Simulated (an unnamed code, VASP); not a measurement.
**Cross-check of H20C30S7 (amorphous polythiophene at 400 K) between VASP and the unnamed code**

One calculation is typed for both programs; each brings its own data sets. How far apart do they land? Of the first pair: The cell is taken from a series of runs on this material, whose earlier steps may have relaxed, scaled, displaced or heated it; both programs get it as it stands.

Program: the unnamed code. Level of theory: plane waves, with VASP 6.6.1 beside it; PBE with D3(BJ). Results are calculated unless marked as measured.

## Step 1: Set-up

The cell holds 114 atoms: 60 C, 14 S and 40 H. Its edges and angles: a = 11.615 Å, b = 11.615 Å, c = 11.615 Å, α = 90.0°, β = 90.0°, γ = 90.0°. As first built, before any earlier steps moved the atoms or strained the cell (in the runner's words): 2 polythiophene chains of 7 units placed at random, at 1.28 g/cm^3; overlaps pushed apart, then 20 ps at 800 K with MMFF94 bonds, angles, torsions, charges and radii (Halgren, J. Comput. Chem. 17, 490 (1996)) in harmonic and 12-6 forms; charges of ions scaled by 0.8. Snapshot after 30 ps at 400 K and fixed volume.

## Step 2: VASP: single point, PBE with D3(BJ), pair 1

With cell and atoms fixed, the geometry can't cause a difference; cores, projectors, grids and the points listed under the comparison can.

Lines of VASP's logs that name or quote its potential files are left out.

INCAR reads:

```
SYSTEM = H20C30S7
PREC = Accurate
ENCUT = 520
EDIFF = 1E-06
NELM = 120
ISMEAR = 0
SIGMA = 0.01
LREAL = Auto
ALGO = Normal
GGA = PE
IVDW = 12
NBANDS = 272
LORBIT = 11
LWAVE = .FALSE.
LCHARG = .FALSE.
ISIF = 2
LASPH = .TRUE.
GGA_COMPAT = .FALSE.
EFERMI = MIDGAP
NCORE = 4
```

POSCAR reads:

```
H20C30S7
1.0
   11.6152200000      0.0000000000      0.0000000000
    0.0000000000     11.6152200000      0.0000000000
    0.0000000000      0.0000000000     11.6152200000
C S H
60 14 40
Direct
    0.9732500000      0.4488300000      0.3151500000
    0.9450900000      0.4521100000      0.1938200000
    0.8348800000      0.4420800000      0.1457300000
    0.8319700000      0.4624400000      0.0237800000
    0.9415400000      0.4797400000      0.9871800000
    0.9661000000      0.4952200000      0.8705400000
    0.9024600000      0.4448600000      0.7814800000
    0.9572200000      0.4432800000      0.6725200000
    0.0605800000      0.4946300000      0.6722100000
    0.1495000000      0.5013800000      0.5885000000
    0.2177600000      0.6000900000      0.5563000000
    0.2903300000      0.5752600000      0.4636800000
    0.2933400000      0.4544600000      0.4475700000
    0.3825100000      0.3890600000      0.3895200000
    0.3701200000      0.3542900000      0.2754900000
    0.4652800000      0.2830400000      0.2353800000
    0.5486000000      0.2855400000      0.3217900000
    0.6523600000      0.2236300000      0.3289100000
    0.7046200000      0.1687400000      0.2386300000
    0.8031400000      0.1061500000      0.2749500000
    0.8410600000      0.1261400000      0.3853700000
    0.9440300000      0.0942600000      0.4456600000
    0.9663400000      0.1110200000      0.5609800000
    0.0896900000      0.0924700000      0.5807400000
    0.1376900000      0.0206300000      0.4968200000
    0.2520500000      0.9737800000      0.4981400000
    0.2893600000      0.9077400000      0.5852300000
    0.4028500000      0.8611900000      0.5462000000
    0.4368600000      0.9057300000      0.4412000000
    0.5391600000      0.8821300000      0.3723400000
[... 78 atom lines left out ...]
    0.0686600000      0.7485000000      0.3357600000
    0.0028300000      0.7779900000      0.5116700000
    0.8910900000      0.7812400000      0.7272200000
    0.7503300000      0.6584700000      0.8190700000
    0.6630700000      0.5734800000      0.7343600000
    0.6157500000      0.7179000000      0.7572400000
```

KPOINTS reads:

```
Automatic mesh
0
Gamma
1 1 1
0 0 0
```

The projector-augmented-wave data sets are C, S and H (PBE family, release 64).

Command:

```console
$ mpirun -np 16 vasp_gam
```

Numbers of over 12 decimals in the logs are rounded to 6 here.

The program printed:

```text
[banner, memory and clock lines left out]
running   16 mpi-ranks, on    1 nodes
[...]
LDA part: xc-table for (Slater+PW92), standard interpolation
 POSCAR, INCAR and KPOINTS ok, starting setup
[...]
entering main loop
       N       E                     dE             d eps       ncg     rms          rms(c)
DAV:   1     0.269056773222E+04    0.26906E+04   -0.18238E+05   552   0.122E+03
DAV:   2    -0.476871224993E+03   -0.31674E+04   -0.29993E+04   704   0.279E+02
DAV:   3    -0.801859216122E+03   -0.32499E+03   -0.32117E+03   672   0.911E+01
DAV:   4    -0.811576941100E+03   -0.97177E+01   -0.96603E+01   704   0.178E+01
[...]
DAV:  16    -0.733137763751E+03    0.10482E-04   -0.38472E-05   664   0.160E-02    0.153E-02
DAV:  17    -0.733137762146E+03    0.16055E-05   -0.11625E-05   672   0.795E-03    0.154E-02
DAV:  18    -0.733137761995E+03    0.15119E-06   -0.23458E-06   536   0.313E-03
   1 F= -.74252867E+03 E0= -.74252867E+03  d E =0.000000E+00
```

Parts of OUTCAR (step 2):

```text
  FREE ENERGIE OF THE ION-ELECTRON SYSTEM (eV)
  ---------------------------------------------------
  free  energy   TOTEN  =      -742.5286687026 eV

  energy  without entropy=     -742.5286687026  energy(sigma->0) =     -742.52866870
```

The run ends at a pressure of 2.27 GPa, with forces up to 4.4 eV/Å.

## Step 3: unnamed code: single point, PBE with D3(BJ), pair 1

The unnamed code runs on its default PAW (the set named soft_2) files.

The same cell, functional and mesh now go to the unnamed code, which takes its cutoff from its data sets.

input.yaml reads:

```yaml
crystal:
  lattice:
    - [11.61522, 0.0, 0.0]
    - [0.0, 11.61522, 0.0]
    - [0.0, 0.0, 11.61522]
  atoms:
    - { symbol: C, position: [0.97325, 0.44883, 0.31515] }
    - { symbol: C, position: [0.94509, 0.45211, 0.19382] }
    - { symbol: C, position: [0.83488, 0.44208, 0.14573] }
    - { symbol: C, position: [0.83197, 0.46244, 0.02378] }
    - { symbol: C, position: [0.94154, 0.47974, 0.98718] }
    - { symbol: S, position: [0.04645, 0.44597, 0.08548] }
    - { symbol: C, position: [0.9661, 0.49522, 0.87054] }
    - { symbol: C, position: [0.90246, 0.44486, 0.78148] }
    - { symbol: C, position: [0.95722, 0.44328, 0.67252] }
    - { symbol: C, position: [0.06058, 0.49463, 0.67221] }
    - { symbol: S, position: [0.08241, 0.55692, 0.8088] }
    - { symbol: C, position: [0.1495, 0.50138, 0.5885] }
    - { symbol: C, position: [0.21776, 0.60009, 0.5563] }
    - { symbol: C, position: [0.29033, 0.57526, 0.46368] }
    - { symbol: C, position: [0.29334, 0.45446, 0.44757] }
    - { symbol: S, position: [0.1913, 0.38094, 0.52213] }
    - { symbol: C, position: [0.38251, 0.38906, 0.38952] }
    - { symbol: C, position: [0.37012, 0.35429, 0.27549] }
    - { symbol: C, position: [0.46528, 0.28304, 0.23538] }
    - { symbol: C, position: [0.5486, 0.28554, 0.32179] }
    - { symbol: S, position: [0.52044, 0.37528, 0.43103] }
    - { symbol: C, position: [0.65236, 0.22363, 0.32891] }
    - { symbol: C, position: [0.70462, 0.16874, 0.23863] }
    - { symbol: C, position: [0.80314, 0.10615, 0.27495] }
    - { symbol: C, position: [0.84106, 0.12614, 0.38537] }
    - { symbol: S, position: [0.74397, 0.21207, 0.44786] }
    - { symbol: C, position: [0.94403, 0.09426, 0.44566] }
    - { symbol: C, position: [0.96634, 0.11102, 0.56098] }
    - { symbol: C, position: [0.08969, 0.09247, 0.58074] }
    - { symbol: C, position: [0.13769, 0.02063, 0.49682] }
[... 78 atom lines left out ...]
    - { symbol: H, position: [0.06866, 0.7485, 0.33576] }
    - { symbol: H, position: [0.00283, 0.77799, 0.51167] }
    - { symbol: H, position: [0.89109, 0.78124, 0.72722] }
    - { symbol: H, position: [0.75033, 0.65847, 0.81907] }
    - { symbol: H, position: [0.66307, 0.57348, 0.73436] }
    - { symbol: H, position: [0.61575, 0.7179, 0.75724] }
kpoints:
  mp_grid: { grid: [1, 1, 1] }
hamiltonian:
  xc: pbe
  dispersion: d3bj
scf:
  occupations: { method: fixed }
output:
  forces: true
```

Command:

```console
$ dft run input.yaml --threads 4 --pin off --max-ram 8192MiB --backend cpu --events-out ev --progress --plain --runs-dir out
```

The program printed:

```text
Engine: dft, x86_64-unknown-linux-gnu
Pseudopotentials: kind: paw
Pseudopotential: C, paw, valence charge 4, recommended cutoff 420 eV (normal), C.paw
Pseudopotential: S, paw, valence charge 6, recommended cutoff 420 eV (normal), S.paw
Pseudopotential: H, paw, valence charge 1, recommended cutoff 420 eV (normal), H.paw
Functional definition: PBE
  parameter kappa = 0.804
  parameter beta = 0.066725
  exchange = pbe_x(kappa = kappa, mu = beta*pi^2/3)
  correlation = pbe_c(beta = beta)
Crystal: 114 atoms, lattice volume = 1567.048 Å³
Basis set: ecut = 420 eV, 30647 PW (Γ), exchange–correlation on 160×160×160 points (8 copies of the dense FFT grid, shifted against one another)
Bands: 296, of which v1, the nominal top of the filled ones, is band 182 counted from 1 (181 counted from 0)
Symmetry: 1 space group operations
Space group: P1 (ITA 1), of the structure as read, at distance tolerance 1.2e-4 Å
k-points: 1
Non-local potential: C, projectors of the file, l = 0: 2, l = 1: 2, l = 2: 1
Non-local potential: S, projectors of the file, l = 0: 2, l = 1: 2, l = 2: 2
Non-local potential: H, projectors of the file, l = 0: 2, l = 1: 1
PAW form: soft (Blöchl's): semilocal exchange-correlation on the pseudo side does not see the compensation charge
PAW one-centre angular grid: C, 110 points (default); XC on 64 Gauss nodes
PAW one-centre angular grid: S, 110 points (default); XC on 64 Gauss nodes
PAW one-centre angular grid: H, 110 points (default); XC on 64 Gauss nodes
Initial density: superposition of atomic densities (neutral atoms: chi_scale 0, normalization atom), corrected by the library's trained network
Initial wavefunctions: pseudopotential atomic-orbital guess
Functional: x = pbe(κ = 0.804, μ = 0.219515), c = pbe(β = 0.066725)
SCF iter   1: F=—  HF=-28316.050304 eV  |F-HF|=—  |Δ(HF+E_count)|=         —  Δρ=7.21e-3  dr2=1.68e0  ethr=1.77e-3  ⟨swp⟩=5.0  Hψ=960  notcnv=0  defer=111
preconditioner: auto → Resta (q_TF=auto, 2.139 Å⁻¹)  ε∞=2.6  [insulator: Δε(μ)=1.827 eV  Ē_g=13.956 eV  n_scr=250 (ndim 8)  ℏωp=17.9 eV  f_vac=0.214  ε∞_Penn≈2.6]
SCF iter   2: F=—  HF=-28315.631699 eV  |F-HF|=—  |Δ(HF+E_count)|=   4.19e-1  Δρ=3.17e-3  dr2=1.43e-1  ethr=4.61e-4  ⟨swp⟩=2.0  Hψ=358  notcnv=0  defer=112
SCF iter   3: F=—  HF=-28315.630487 eV  |F-HF|=—  |Δ(HF+E_count)|=   1.21e-3  Δρ=1.34e-3  dr2=3.20e-2  ethr=3.93e-5  ⟨swp⟩=2.0  Hψ=329  notcnv=0  defer=51
automatic band count: iteration 3 solves 235 bands in place of 296: the levels show a gap, and the empty bands left out lie too high to hold charge; the band table lists the bands solved (type scf.n_extra_bands for more)
SCF iter   4: F=—  HF=-28315.636797 eV  |F-HF|=—  |Δ(HF+E_count)|=   6.31e-3  Δρ=5.40e-4  dr2=8.26e-3  ethr=8.80e-6  ⟨swp⟩=2.0  Hψ=332  notcnv=0  defer=51
SCF iter   5: F=—  HF=-28315.636427 eV  |F-HF|=—  |Δ(HF+E_count)|=   3.70e-4  Δρ=1.84e-4  dr2=8.32e-4  ethr=2.27e-6  ⟨swp⟩=2.0  Hψ=358  notcnv=0  defer=51
SCF iter   6: F=—  HF=-28315.636689 eV  |F-HF|=—  |Δ(HF+E_count)|=   2.63e-4  Δρ=6.98e-5  dr2=1.15e-4  ethr=2.29e-7  ⟨swp⟩=2.0  Hψ=311  notcnv=0  defer=50
SCF iter   7: F=—  HF=-28315.636691 eV  |F-HF|=—  |Δ(HF+E_count)|=   1.39e-6  Δρ=2.96e-5  dr2=2.20e-5  ethr=3.17e-8  ⟨swp⟩=2.0  Hψ=354  notcnv=0  defer=47
SCF iter   8: F=—  HF=-28315.636511 eV  |F-HF|=—  |Δ(HF+E_count)|=   1.80e-4  Δρ=8.94e-6  dr2=1.75e-6  ethr=6.05e-9  ⟨swp⟩=2.0  Hψ=376  notcnv=0  defer=46
SCF iter   9: F=—  HF=-28315.636511 eV  |F-HF|=—  |Δ(HF+E_count)|=   5.59e-7  Δρ=4.09e-6  dr2=3.95e-7  ethr=4.81e-10  ⟨swp⟩=2.0  Hψ=357  notcnv=0  defer=46
SCF iter  10: F=-28315.636512 eV  HF=-28315.636512 eV  |F-HF|=1.96e-10  |Δ(HF+E_count)|=   1.03e-7  Δρ=1.27e-6  dr2=4.01e-8  ethr=2.75e-11  ⟨swp⟩=4.0  Hψ=743  notcnv=0
SCF 1 converged in 10 iterations: F = -28315.636512 eV  dr2 = 4.01e-8
  greatest PAW one-centre occupation: 0.869 electrons in one spin orbital (limit 2), on the S atom at site 15 (counted from 0), in its partial waves of l = 0
SCF converged after 10 iterations
Free energy (F): -28315.636512 eV
Harris-Foulkes:  -28315.636512 eV  (|F-HF|=1.96e-10)
Internal energy: -28315.636512 eV  (E = F + TS)
E sigma→0 (E₀):  -28315.636512 eV
Fermi energy:    1.513402 eV
--- Per-component energies (eV) ---
  E_band       = -2304.234684
  E_kinetic    = 7509.051505
  E_local      = -22170.330015  (includes V_loc(G=0)·N_el)
  E_nonlocal   = 2113.062632
  E_hartree    = 7996.603262
  E_xc         = -4592.880902
  E_vxc        = -5242.501264  (∫ρ·V_xc dr)
  E_paw        = -14388.888890  (= ΣΔE_a)
  E_vpaw       = -506.667079  (= ΣTr[D̂ρ^β])
  E_aug_tail   = -0.053871  (compensation charges beyond the density's cutoff)
  E_ewald      = -4772.807727
  E_disp       = -9.392506  (pairwise vdW)
  E_smearing   = -0.000000  (= −TS)
  E_closure    = 0.000000  (closes the sum)
  Σ components = -28315.636512   (vs F -28315.636512, Δ=0.00e0)
--- Forces (eV/Å), atoms counted from 1 ---
  atom   1  C      0.68998876    -1.39733319     1.71737014
  atom   2  C     -1.52338701    -0.67622474    -0.95183284
  atom   3  C     -0.15385838     1.26483839     0.42512837
  atom   4  C     -0.28777516    -0.25985180     2.49753404
  atom   5  C      0.13742336    -0.30312518    -1.09778743
  atom   6  S      0.26226766     1.29465706     0.55579239
  atom   7  C     -0.58293298    -0.69772361    -2.75442562
  atom   8  C      0.12846437    -0.25985466    -0.07438781
  atom   9  C     -1.61865390    -0.55492732     0.84385433
  atom  10  C      0.93497008     1.51232923     1.24098138
  atom  11  S      1.99664592     0.47177644     0.01513889
  atom  12  C      0.60201207     2.63049225     0.26169527
  atom  13  C     -1.73815280     0.28036020     0.37551399
  atom  14  C      1.52925663    -0.91879761    -0.66570640
  atom  15  C      1.03416208     0.96076120    -0.70731616
  atom  16  S      0.40361816    -0.75225188    -0.25989326
  atom  17  C     -1.87947246     1.35684607    -2.37671308
  atom  18  C      1.39885303    -1.80621148    -0.35172778
  atom  19  C     -0.99628559     1.80478163     2.20632330
  atom  20  C      0.57380618    -0.46039232    -1.06455326
  atom  21  S      0.15616185     0.10902678     1.95168494
  atom  22  C      1.51540075    -0.24710831    -0.42465859
  atom  23  C      0.72063051    -1.60953245    -1.20076169
  atom  24  C      1.38287139    -0.98073493    -1.44247837
[...]
atom 107  H      1.35218376    -0.03026324    -0.20998223
  atom 108  H      0.93921324     0.38768804    -0.49763899
  atom 109  H     -0.17941441    -0.27089108    -0.09382051
  atom 110  H     -0.65953917     0.01661763     0.55582673
  atom 111  H      0.34732635    -0.40116083    -0.43705761
  atom 112  H     -1.28480315     0.39697857    -1.19215079
  atom 113  H     -1.00487577    -1.41310162    -0.05435777
  atom 114  H     -0.35023341     0.09684057     0.12192526
  max |Σ_I F_I| component: 1.13e-4 eV/Å
```

It took 11 s on 4 threads of Intel Xeon Platinum 8223CL at 3.00GHz (Skylake/Cascade Lake), shared host; peak memory 1.6 GiB.

Reading the cycles: dr2 is the Hartree energy of the density residual (eV), the measure of convergence; HF is the Harris–Foulkes estimate of the energy, which meets the free energy F at convergence.

## Step 4: Comparison

Known differences besides the potentials themselves: fixed occupations in the unnamed code, narrow Gaussian smearing in VASP; the cutoff is 420 eV in the unnamed code and 520 eV in VASP (PREC = Accurate, projectors in real space). Total energies have different zeros and are not compared.

Compared:

| quantity | unnamed code | VASP | difference |
| --- | --- | --- | --- |
| gap on the k mesh (eV) | 1.727 | 1.720 | +0.008 |

Forces on 9 of the 114 atoms, those with the largest forces and the largest differences (eV/Å; atoms numbered as in POSCAR):

| atom | unnamed code x, y, z | VASP x, y, z |
| --- | --- | --- |
| C14 | -1.879, 1.357, -2.377 | -1.763, 1.349, -2.316 |
| C26 | -3.679, 0.902, 0.645 | -3.600, 0.936, 0.494 |
| C41 | -2.234, 2.694, -2.378 | -2.247, 2.720, -2.400 |
| C43 | 1.829, -3.898, 0.748 | 1.858, -3.876, 0.866 |
| C44 | -0.822, 2.542, 2.242 | -0.782, 2.520, 2.376 |
| C45 | 1.486, -2.108, -3.427 | 1.474, -2.116, -3.458 |
| C57 | 2.108, 1.217, 1.939 | 2.138, 1.227, 1.935 |
| S64 | 0.156, 0.109, 1.952 | 0.076, 0.050, 1.834 |
| S67 | 2.197, 0.241, -1.171 | 2.178, 0.188, -1.026 |

The forces differ by 46 meV/Å r.m.s., which is 4.2 % of the r.m.s. force of 1.094 eV/Å (both taken over all components). A gap on the mesh is an upper bound, since the band edges may lie between its points.

## Step 5: unnamed code: relaxation, PBE with D3(BJ)

The two programs are compared at the cell with which this relaxation starts, whose forces are those of its first step. The cell compared in this pair holds 1405.65 Å³, against 1567.05 Å³ for the pair before.

The structure compared here is the start of the unnamed-code relaxation; VASP solves that cell, so the two are compared at the walk's first step.

input.yaml reads:

```yaml
crystal:
  lattice:
    - [11.00309, -0.98853, 0.07268]
    - [-0.97864, 10.99356, -0.07196]
    - [0.07195, -0.07196, 11.71502]
  atoms:
    - { symbol: C, position: [0.95621, 0.46219, 0.31084] }
    - { symbol: C, position: [0.91904, 0.47394, 0.19042] }
    - { symbol: C, position: [0.80818, 0.49012, 0.14878] }
    - { symbol: C, position: [0.80382, 0.49185, 0.02793] }
    - { symbol: C, position: [0.91198, 0.47682, 0.97562] }
    - { symbol: S, position: [0.01963, 0.46142, 0.07886] }
    - { symbol: C, position: [0.94017, 0.46729, 0.85536] }
    - { symbol: C, position: [0.86938, 0.4047, 0.76947] }
    - { symbol: C, position: [0.92968, 0.40991, 0.66224] }
    - { symbol: C, position: [0.04706, 0.47629, 0.66461] }
    - { symbol: S, position: [0.08146, 0.53516, 0.801] }
    - { symbol: C, position: [0.14067, 0.49369, 0.57648] }
    - { symbol: C, position: [0.22119, 0.59934, 0.54692] }
    - { symbol: C, position: [0.30984, 0.57814, 0.46504] }
    - { symbol: C, position: [0.29724, 0.45622, 0.43048] }
    - { symbol: S, position: [0.17592, 0.36731, 0.50208] }
    - { symbol: C, position: [0.37934, 0.39525, 0.36179] }
    - { symbol: C, position: [0.36357, 0.33102, 0.25951] }
    - { symbol: C, position: [0.46167, 0.27065, 0.2298] }
    - { symbol: C, position: [0.55378, 0.2877, 0.31] }
    - { symbol: S, position: [0.51909, 0.38243, 0.42054] }
    - { symbol: C, position: [0.66274, 0.23497, 0.3138] }
    - { symbol: C, position: [0.72788, 0.1924, 0.22516] }
    - { symbol: C, position: [0.82842, 0.14255, 0.26177] }
    - { symbol: C, position: [0.84317, 0.14722, 0.37946] }
    - { symbol: S, position: [0.72819, 0.21233, 0.44442] }
    - { symbol: C, position: [0.93716, 0.10961, 0.44562] }
    - { symbol: C, position: [0.94787, 0.10252, 0.56333] }
    - { symbol: C, position: [0.0554, 0.06348, 0.59722] }
    - { symbol: C, position: [0.1293, 0.04048, 0.50608] }
[... 78 atom lines left out ...]
    - { symbol: H, position: [0.08402, 0.73215, 0.30838] }
    - { symbol: H, position: [0.0588, 0.78822, 0.52969] }
    - { symbol: H, position: [0.96264, 0.73738, 0.7341] }
    - { symbol: H, position: [0.7518, 0.68037, 0.83417] }
    - { symbol: H, position: [0.66551, 0.55735, 0.75475] }
    - { symbol: H, position: [0.62411, 0.70474, 0.75453] }
kpoints:
  mp_grid: { grid: [1, 1, 1] }
hamiltonian:
  xc: pbe
  dispersion: d3bj
scf:
  occupations: { method: fixed }
output:
  forces: true
  eigenvalues: true
  stress: true
relax:
  f_tol: 0.05
  max_steps: 70
```

The program printed:

```text
Warning: output.stress: scf.convergence.dr2_threshold = 1e-7 eV (the SCF's general default) is looser than the 1.08e-8 eV advised for a printed stress (1e-10 eV for each atom of the cell: 114, of which 108 are counted). What an SCF threshold leaves in a stress goes as its square root, and in the free energy as the threshold itself, and one threshold admits the most on a small cell: [figures from the program's tests c [...]
[...]
Crystal: 114 atoms, lattice volume = 1405.648 Å³
[...]
- { symbol: S, position: [0.786212, 0.803844, 0.256064] }
[...]
- { symbol: C, position: [0.965545, 0.754708, 0.544427] }
    - { symbol: C, position: [0.913442, 0.730266, 0.654526] }
    - { symbol: C, position: [0.787923, 0.691562, 0.655050] }
    - { symbol: S, position: [0.733653, 0.683335, 0.516255] }
    - { symbol: C, position: [0.703794, 0.656750, 0.754329] }
[...]
- { symbol: H, position: [0.966331, 0.740448, 0.732793] }
    - { symbol: H, position: [0.753939, 0.681728, 0.833801] }
    - { symbol: H, position: [0.667843, 0.557311, 0.755450] }
    - { symbol: H, position: [0.624191, 0.703907, 0.754260] }
```

Elapsed: 47 s, on 4 threads of Intel Xeon Platinum 8223CL at 3.00GHz (Skylake/Cascade Lake), shared host; peak memory 1.6 GiB.

[end of part 1 of 2]

[Lines on the potential files, build, host, timing and source positions are cut from VASP's logs without a mark.]

[Logs are printed without paths, hosts, clocks, repeated set-up lines and the standing remarks that a program may print on its own settings, such as how far it seeks lower states.]

[Hosts, paths, dates, database ids (printed as entryN), source tags and the programs' standing remarks are cut or masked in the printed files.]

[VASP runs that did not converge can be left out without a line of their own.]

[The MMFF94 radii named for the starting cell were scaled by 0.96; in molecules described by MMFF94, hydrogen bound to N, O or S took a small fixed 12-6 site in their place.]
